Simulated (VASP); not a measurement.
# Ti3Ag (Pm-3m) in VASP: notebook

Runs on Ti3Ag. Level: PBEsol+D4. Tasks: single point.

Everything below comes from runs of VASP 6.6.1. Logs are shortened: lines on timing, memory, paths and dates and some standing lists are left out, and cuts for length are marked.

### 1 The crystal as given

The structure is cubic, space group Pm-3m (No. 221). Conventional cell: a = 4.043 Å, b = 4.043 Å, c = 4.043 Å, α = 90.00°, β = 90.00°, γ = 90.00°. Around Ti (site symmetry 4/mmm) lie 8 Ti at 2.86 Å and 4 Ag at 2.86 Å. Ag (site symmetry m-3m) is surrounded by 12 Ti at 2.86 Å.

The cell comes from a database or a generator and needn't be the stable form of this composition.

### 2 Single point, PBEsol+D4

Input file INCAR:

```
PREC     = Accurate       # precision mode
ENCUT    = 520            # plane-wave cutoff, eV
EDIFF    = 1E-6           # SCF threshold, eV
ISMEAR   = 1              # smearing method
SIGMA    = 0.1            # smearing width, eV
LREAL    = False          # projectors in reciprocal space
LASPH    = True           # aspherical terms in the spheres
NELM     = 80             # most SCF steps
ALGO     = Normal         # electronic algorithm
ISIF     = 2              # what is computed and relaxed
LWAVE    = False          # write WAVECAR
LCHARG   = False          # write CHGCAR
GGA      = PS             # functional
IVDW     = 13             # dispersion correction
NBANDS   = 32             # bands
```

Input file KPOINTS:

```
regular mesh
0
Gamma
  6 6 6
```

Input file POSCAR:

```
Ti3Ag
1.0
    4.0434109255      0.0000000000      0.0000000000
    0.0000000000      4.0434109255      0.0000000000
    0.0000000000      0.0000000000      4.0434109255
Ti Ag
3 1
Direct
    0.5000000000      0.5000000000      0.0000000000
    0.5000000000      0.0000000000      0.5000000000
    0.0000000000      0.5000000000      0.5000000000
    0.0000000000      0.0000000000      0.0000000000
```

Potentials or basis: VASP PAW PBE potentials, release 64 (Ti_sv, Ag).

On the command line:

```bash
> cat potpaw_PBE.64/Ti_sv/POTCAR potpaw_PBE.64/Ag/POTCAR > POTCAR
> mpirun -np 1 vasp_std > vasp.out
```

OUTCAR:

```text
PREC = Accurate
   ENCUT = 520
   EDIFF = 1E-6
   ISMEAR = 1
   LREAL = False
   LASPH = True
   NELM = 80
   ISIF = 2
   GGA = PS
   IVDW = 13

 ion  position               nearest neighbor table
   1  0.500  0.500  0.000-   2 2.86   3 2.86   4 2.86   2 2.86   3 2.86   2 2.86   4 2.86   2 2.86
                             3 2.86   4 2.86   3 2.86   4 2.86
   2  0.500  0.000  0.500-   1 2.86   3 2.86   4 2.86   1 2.86   4 2.86   1 2.86   3 2.86   1 2.86
                             3 2.86   4 2.86   4 2.86   3 2.86
   3  0.000  0.500  0.500-   1 2.86   2 2.86   4 2.86   1 2.86   4 2.86   2 2.86   4 2.86   4 2.86
                             1 2.86   2 2.86   1 2.86   2 2.86
   4  0.000  0.000  0.000-   1 2.86   2 2.86   3 2.86   2 2.86   3 2.86   1 2.86   3 2.86   3 2.86
                             1 2.86   2 2.86   2 2.86   1 2.86

  LATTYP: Found a simple cubic cell.
 ALAT       =     4.0434109255

  Lattice vectors:

 A1 = (   4.0434109255,   0.0000000000,   0.0000000000)
 A2 = (   0.0000000000,   4.0434109255,   0.0000000000)
 A3 = (   0.0000000000,   0.0000000000,   4.0434109255)

Analysis of symmetry for initial positions (statically):
=====================================================================
 Subroutine PRICEL returns:
 Original cell was already a primitive cell.

 Routine SETGRP: Setting up the symmetry group for a
 simple cubic supercell.

 Subroutine GETGRP returns: Found 48 space group operations
 (whereof 48 operations were pure point group operations)
 out of a pool of 48 trial point group operations.

The static configuration has the point symmetry O_h .

Analysis of symmetry for dynamics (positions and initial velocities):
=====================================================================
 Subroutine PRICEL returns:
 Original cell was already a primitive cell.

 Routine SETGRP: Setting up the symmetry group for a
 simple cubic supercell.

 Subroutine GETGRP returns: Found 48 space group operations
 (whereof 48 operations were pure point group operations)
 out of a pool of 48 trial point group operations.

The dynamic configuration has the point symmetry O_h .

 Subroutine INISYM returns: Found 48 space group operations
 (whereof 48 operations are pure point group operations),
 and found     1 'primitive' translations

----------------------------------------------------------------------------------------

                                     Primitive cell

  volume of cell :      66.1064

  direct lattice vectors                    reciprocal lattice vectors
     4.043410925  0.000000000  0.000000000     0.247315946  0.000000000  0.000000000
[... 89 lines left out ...]
   IBRION =     -1    ionic relax: 0-MD 1-quasi-New 2-CG
   NFREE  =      0    steps in history (QN), initial steepest desc. (CG)
   ISIF   =      2    stress and relaxation
   ISYM   =      2    0-nonsym 1-usesym 2-fastsym
   POTIM  = 0.5000    time-step for ionic-motion
   TEBEG  =    0.0;   TEEND  =   0.0 temperature during run
   PSTRESS=    0.0 pullay stress
   NELECT =      47.0000    total number of electrons
   NUPDOWN=      -1.0000    fix difference up-down
   EMIN   =  10.00;   EMAX   =-10.00  energy-range for DOS
   EFERMI =   0.00;   METHOD = LEGACY
   ISMEAR =     1;   SIGMA  =   0.10  broadening in eV -4-tet -1-fermi 0-gaus
   EFERMI_NEDOS =   21; number of points for ismear=-14 and -15
   IALGO  =     38    algorithm
   IMIX   =      4    mixing-type and parameters
     AMIX     =   0.40;   BMIX     =  1.00
     AMIX_MAG =   1.60;   BMIX_MAG =  1.00
  volume/ion in A,a.u.               =      16.53       111.53
  Fermi-wavevector in a.u.,A,eV,Ry     =   1.461144  2.761161 29.047631  2.134941
  Thomas-Fermi vector in A             =   2.577510
   LORBIT       =      0    0 simple, 1 ext, 2 COOP (PROOUT), +10 PAW based schemes
   GGA     = PS    functional components
   LHFCALC =     F    Hartree Fock is set to
   AEXX    =    0.0000 exact exchange contribution
   IVDW    =    13    specifies the selected vdW correction
   LEPSILON=     F    determine dielectric tensor
   LRPA    =     F    only Hartree local field effects (RPA)
 non-spin polarized calculation
 Methfessel and Paxton  Order N= 1 SIGMA  =   0.10
  energy-cutoff  :      520.00
  volume of cell :       66.11
 maximum number of plane-waves:      1800
   NGX = 15   NGY = 15   NGZ = 15

 number of electron      46.9999987 magnetization

 Free energy of the ion-electron system (eV)
  ---------------------------------------------------
  ext. energy  EPLUGINS =         0.00000000
  ---------------------------------------------------
  free energy    TOTEN  =       -28.06242523 eV

  energy without entropy =      -28.06821992  energy(sigma->0) =      -28.06435679

 E-fermi :   8.7002     XC(G=0): -12.0682

 val. band max:        8.6713170277   @ k =   0.3333   0.3333   0.3333
 cond. band min:       8.7032786529   @ k =   0.5000   0.5000   0.3333
 fundamental gap:      0.0319616253
 Fermi energy:         8.7001960840

 k-point     1 :       0.0000    0.0000    0.0000
  band No.  band energies     occupation
      1     -47.7522      2.00000
      2     -47.6018      2.00000
      3     -47.6018      2.00000
      4     -24.2905      2.00000
      5     -24.2905      2.00000
      6     -24.2905      2.00000
[... 689 lines left out ...]
     31      11.0248      0.00000
     32      11.4095      0.00000

------------------------ aborting loop because EDIFF is reached ----------------------------------------

  DFT-D4 for vdW energy calculation

  Edisp (eV):   -0.66363

  FORCE on cell =-STRESS in cart. coord.  units (eV):
  Direction    XX          YY          ZZ          XY          YZ          ZX
  --------------------------------------------------------------------------------------
  -------------------------------------------------------------------------------------
  Total      -1.00184    -1.00184    -1.00184    -0.00000    -0.00000     0.00000
  in kB     -24.28102   -24.28102   -24.28102    -0.00000    -0.00000     0.00000
  external pressure =      -24.28 kB  Pullay stress =        0.00 kB

 VOLUME and BASIS-vectors are now :
 -----------------------------------------------------------------------------
  energy-cutoff  :      520.00
  volume of cell :       66.11
      direct lattice vectors                 reciprocal lattice vectors
     4.043410925  0.000000000  0.000000000     0.247315946  0.000000000  0.000000000
     0.000000000  4.043410925  0.000000000     0.000000000  0.247315946  0.000000000
     0.000000000  0.000000000  4.043410925     0.000000000  0.000000000  0.247315946

 POSITION                                       TOTAL-FORCE (eV/Angst)
 -----------------------------------------------------------------------------------
      2.02171      2.02171      0.00000         0.000000      0.000000      0.000000
      2.02171      0.00000      2.02171         0.000000      0.000000      0.000000
      0.00000      2.02171      2.02171         0.000000      0.000000      0.000000
      0.00000      0.00000      0.00000         0.000000      0.000000      0.000000
 -----------------------------------------------------------------------------------
    total drift:                                0.000000      0.000000     -0.000000

  FREE ENERGIE OF THE ION-ELECTRON SYSTEM (eV)
  ---------------------------------------------------
  free  energy   TOTEN  =       -28.7260560101 eV

  energy  without entropy=      -28.7318507024  energy(sigma->0) =      -28.72798757
```

Run time: 61 s. Hardware: 1 thread of Intel Xeon Platinum 8375C at 2.90GHz (Ice Lake), shared host; peak memory 0.18 GiB.

What came out:

```
Free energy                : -28.7261 eV
Pressure                   : -2.4 GPa
Band gap on the k mesh     : none (metal or under the smearing width)
Dispersion energy per atom : -0.166 eV
```

Levels at points of the mesh, in eV from the Fermi level:
| k point | band 19 | band 20 | band 21 | band 22 | band 23 | band 24 | band 25 | band 26 | band 27 | band 28 |
| --- | --- | --- | --- | --- | --- | --- | --- | --- | --- | --- |
| (0.00, 0.00, 0.00) | -2.95 | -0.55 | -0.55 | -0.55 | -0.05 | -0.05 | 2.39 | 2.39 | 2.39 | 2.57 |
| (0.50, 0.00, 0.00) | -3.85 | -1.74 | -0.66 | -0.64 | -0.64 | 0.85 | 0.85 | 0.89 | 1.12 | 1.71 |
| (0.50, 0.50, 0.00) | -2.43 | -2.43 | -1.18 | -0.71 | -0.35 | -0.11 | -0.11 | 1.10 | 1.10 | 1.68 |
| (0.50, 0.50, 0.50) | -1.07 | -1.07 | -1.07 | 0.21 | 0.21 | 0.21 | 0.72 | 0.72 | 0.72 | 0.85 |

Caveat: the PAW data sets were made with another functional, which shifts forces and pressure a little; pairwise dispersion overbinds metals, which lowers pressure and volume.

### 3 Single point, PBEsol+D4

This run uses another cell than the first one, of 17.22 Å³/atom, 1.042 times its volume.

Input file INCAR:

```
ALGO     = Normal         # electronic algorithm
EDIFF    = 1E-6           # SCF threshold, eV
ENCUT    = 520            # plane-wave cutoff, eV
GGA      = PS             # functional
ISIF     = 2              # what is computed and relaxed
ISMEAR   = 1              # smearing method
IVDW     = 13             # dispersion correction
LASPH    = T              # aspherical terms in the spheres
LCHARG   = T              # write CHGCAR
LELF     = T              # ELF
LREAL    = F              # projectors in reciprocal space
LVHAR    = T            
LWAVE    = F              # write WAVECAR
NBANDS   = 32             # bands
NELM     = 80             # most SCF steps
PREC     = Accurate       # precision mode
SIGMA    = 0.1            # smearing width, eV
```

Input file KPOINTS:

```
k-points
0
Gamma
  6 6 6
```

Input file POSCAR:

```
Ti3Ag
1.0
    4.0988070000      0.0000000000      0.0000000000
    0.0000000000      4.0988070000      0.0000000000
    0.0000000000      0.0000000000      4.0988070000
Ti Ag
3 1
Direct
    0.5000000000      0.5000000000      0.0000000000
    0.5000000000      0.0000000000      0.5000000000
    0.0000000000      0.5000000000      0.5000000000
    0.0000000000      0.0000000000      0.0000000000
```

Potentials or basis: VASP PAW PBE potentials, release 64 (Ti_sv, Ag).

On the command line:

```bash
> cat potpaw_PBE.64/Ti_sv/POTCAR potpaw_PBE.64/Ag/POTCAR > POTCAR
> mpirun -np 1 vasp_std > vasp.out
```

OUTCAR:

```text
EDIFF = 1E-6
   ENCUT = 520
   GGA = PS
   ISIF = 2
   ISMEAR = 1
   IVDW = 13
   LASPH = T
   LREAL = F
   NELM = 80
   PREC = Accurate

 ion  position               nearest neighbor table
   1  0.500  0.500  0.000-   2 2.90   3 2.90   4 2.90   2 2.90   3 2.90   2 2.90   4 2.90   2 2.90
                             3 2.90   4 2.90   3 2.90   4 2.90
   2  0.500  0.000  0.500-   1 2.90   3 2.90   4 2.90   1 2.90   4 2.90   1 2.90   3 2.90   1 2.90
                             3 2.90   4 2.90   4 2.90   3 2.90
   3  0.000  0.500  0.500-   1 2.90   2 2.90   4 2.90   1 2.90   4 2.90   2 2.90   4 2.90   4 2.90
                             1 2.90   2 2.90   1 2.90   2 2.90
   4  0.000  0.000  0.000-   1 2.90   2 2.90   3 2.90   2 2.90   3 2.90   1 2.90   3 2.90   3 2.90
                             1 2.90   2 2.90   2 2.90   1 2.90

  LATTYP: Found a simple cubic cell.
 ALAT       =     4.0988070000

  Lattice vectors:

 A1 = (   4.0988070000,   0.0000000000,   0.0000000000)
 A2 = (   0.0000000000,   4.0988070000,   0.0000000000)
 A3 = (   0.0000000000,   0.0000000000,   4.0988070000)

Analysis of symmetry for initial positions (statically):
=====================================================================
 Subroutine PRICEL returns:
 Original cell was already a primitive cell.

 Routine SETGRP: Setting up the symmetry group for a
 simple cubic supercell.

 Subroutine GETGRP returns: Found 48 space group operations
 (whereof 48 operations were pure point group operations)
 out of a pool of 48 trial point group operations.

The static configuration has the point symmetry O_h .

Analysis of symmetry for dynamics (positions and initial velocities):
=====================================================================
 Subroutine PRICEL returns:
 Original cell was already a primitive cell.

 Routine SETGRP: Setting up the symmetry group for a
[... 122 lines left out ...]
   IALGO  =     38    algorithm
   IMIX   =      4    mixing-type and parameters
     AMIX     =   0.40;   BMIX     =  1.00
     AMIX_MAG =   1.60;   BMIX_MAG =  1.00
  volume/ion in A,a.u.               =      17.22       116.17
  Fermi-wavevector in a.u.,A,eV,Ry     =   1.441396  2.723843 28.267769  2.077622
  Thomas-Fermi vector in A             =   2.560033
   LORBIT       =      0    0 simple, 1 ext, 2 COOP (PROOUT), +10 PAW based schemes
   GGA     = PS    functional components
   LHFCALC =     F    Hartree Fock is set to
   AEXX    =    0.0000 exact exchange contribution
   IVDW    =    13    specifies the selected vdW correction
   LEPSILON=     F    determine dielectric tensor
   LRPA    =     F    only Hartree local field effects (RPA)
 non-spin polarized calculation
 Methfessel and Paxton  Order N= 1 SIGMA  =   0.10
  energy-cutoff  :      520.00
  volume of cell :       68.86
 maximum number of plane-waves:      1870
   NGX = 15   NGY = 15   NGZ = 15

 number of electron      47.0000035 magnetization

 Free energy of the ion-electron system (eV)
  ---------------------------------------------------
  ext. energy  EPLUGINS =         0.00000000
  ---------------------------------------------------
  free energy    TOTEN  =       -28.00707558 eV

  energy without entropy =      -28.01133684  energy(sigma->0) =      -28.00849600

 E-fermi :   8.2279     XC(G=0): -11.8583

 val. band max:        8.2174912634   @ k =   0.5000   0.5000   0.3333
 cond. band min:       8.2959543117   @ k =   0.3333   0.3333   0.3333
 fundamental gap:      0.0784630482
 Fermi energy:         8.2278691254

 k-point     1 :       0.0000    0.0000    0.0000
  band No.  band energies     occupation
      1     -48.3006      2.00000
      2     -48.1732      2.00000
      3     -48.1732      2.00000
      4     -24.8099      2.00000
      5     -24.8099      2.00000
      6     -24.8099      2.00000
[... 689 lines left out ...]
     31      10.4401      0.00000
     32      10.7996      0.00000

------------------------ aborting loop because EDIFF is reached ----------------------------------------

  DFT-D4 for vdW energy calculation

  Edisp (eV):   -0.63820

  FORCE on cell =-STRESS in cart. coord.  units (eV):
  Direction    XX          YY          ZZ          XY          YZ          ZX
  --------------------------------------------------------------------------------------
  -------------------------------------------------------------------------------------
  Total      -2.97643    -2.97643    -2.97643    -0.00000    -0.00000     0.00000
  in kB     -69.25227   -69.25227   -69.25227    -0.00000    -0.00000     0.00000
  external pressure =      -69.25 kB  Pullay stress =        0.00 kB

 VOLUME and BASIS-vectors are now :
 -----------------------------------------------------------------------------
  energy-cutoff  :      520.00
  volume of cell :       68.86
      direct lattice vectors                 reciprocal lattice vectors
     4.098807000  0.000000000  0.000000000     0.243973429  0.000000000  0.000000000
     0.000000000  4.098807000  0.000000000     0.000000000  0.243973429  0.000000000
     0.000000000  0.000000000  4.098807000     0.000000000  0.000000000  0.243973429

 POSITION                                       TOTAL-FORCE (eV/Angst)
 -----------------------------------------------------------------------------------
      2.04940      2.04940      0.00000         0.000000      0.000000      0.000000
      2.04940      0.00000      2.04940         0.000000      0.000000      0.000000
      0.00000      2.04940      2.04940         0.000000      0.000000      0.000000
      0.00000      0.00000      0.00000         0.000000      0.000000      0.000000
 -----------------------------------------------------------------------------------
    total drift:                                0.000000      0.000000     -0.000000

  FREE ENERGIE OF THE ION-ELECTRON SYSTEM (eV)
  ---------------------------------------------------
  free  energy   TOTEN  =       -28.6452758062 eV

  energy  without entropy=      -28.6495370741  energy(sigma->0) =      -28.64669623
```

OSZICAR:

```text
N       E                     dE             d eps       ncg     rms          rms(c)
DAV:   1     0.579761412907E+03    0.57976E+03   -0.23251E+04  1304   0.175E+03
DAV:   2     0.322683299277E+02   -0.54749E+03   -0.52935E+03  1312   0.527E+02
DAV:   3    -0.268966887449E+02   -0.59165E+02   -0.57015E+02  2120   0.150E+02
DAV:   4    -0.323307806728E+02   -0.54341E+01   -0.53652E+01  1880   0.428E+01
DAV:   5    -0.325716648254E+02   -0.24088E+00   -0.24073E+00  1784   0.739E+00    0.164E+01
DAV:   6    -0.280733613322E+02    0.44983E+01   -0.17067E+01  1464   0.334E+01    0.507E+00
DAV:   7    -0.280214612323E+02    0.51900E-01   -0.16115E+00  1888   0.854E+00    0.266E+00
DAV:   8    -0.280002428690E+02    0.21218E-01   -0.20898E-01  1640   0.366E+00    0.204E+00
DAV:   9    -0.280084543030E+02   -0.82114E-02   -0.80731E-02  1472   0.261E+00    0.328E-01
DAV:  10    -0.280066064955E+02    0.18478E-02   -0.13197E-02  1792   0.924E-01    0.134E-01
DAV:  11    -0.280070484381E+02   -0.44194E-03   -0.16527E-03  1808   0.225E-01    0.517E-02
DAV:  12    -0.280070792879E+02   -0.30850E-04   -0.19082E-04  1872   0.723E-02    0.217E-02
DAV:  13    -0.280070761236E+02    0.31643E-05   -0.10611E-05  1752   0.263E-02    0.968E-03
DAV:  14    -0.280070755770E+02    0.54660E-06   -0.40520E-06  1280   0.139E-02
   1 F= -.28645276E+02 E0= -.28646696E+02  d E =0.426127E-02
```

stdout:

```text
POSCAR found type information on POSCAR TiAg
 POSCAR found :  2 types and       4 ions
 scaLAPACK will be used
 -----------------------------------------------------------------------------
|                                                                             |
|                                                                             |
|     You enforced a specific xc type in the INCAR file but a different       |
|     I HOPE YOU KNOW WHAT YOU ARE DOING!                                     |
|                                                                             |
 -----------------------------------------------------------------------------

 LDA part: xc-table for (Slater+PW92), standard interpolation
 POSCAR, INCAR and KPOINTS ok, starting setup
 FFT: planning ... GRIDC
 FFT: planning ... GRID_SOFT
 FFT: planning ... GRID
 WAVECAR not read
 entering main loop
```

Wall time 59 s (1 thread of Intel Xeon Platinum 8375C at 2.90GHz (Ice Lake), shared host); peak memory 0.18 GiB.

What came out:

```yaml
Free_energy: -28.6453 eV
Pressure: -6.9 GPa
Band_gap_on_the_k_mesh: none (metal or under the smearing width)
Dispersion_energy_per_atom: -0.160 eV
```

Levels at points of the mesh, in eV from the Fermi level:
```
           k point  band 21  band 22  band 23  band 24  band 25  band 26  band 27  band 28
(0.00, 0.00, 0.00)    -0.52    -0.52    -0.07    -0.07     2.27     2.27     2.27     2.44
(0.50, 0.00, 0.00)    -0.60    -0.60    -0.60     0.80     0.80     0.83     1.08     1.64
(0.50, 0.50, 0.00)    -1.19    -0.65    -0.33    -0.08    -0.08     1.05     1.05     1.61
(0.50, 0.50, 0.50)    -1.05     0.18     0.18     0.18     0.70     0.70     0.70     0.74
```

Caveat: the PAW data sets were made with another functional, which shifts forces and pressure a little; pairwise dispersion overbinds metals, which lowers pressure and volume.
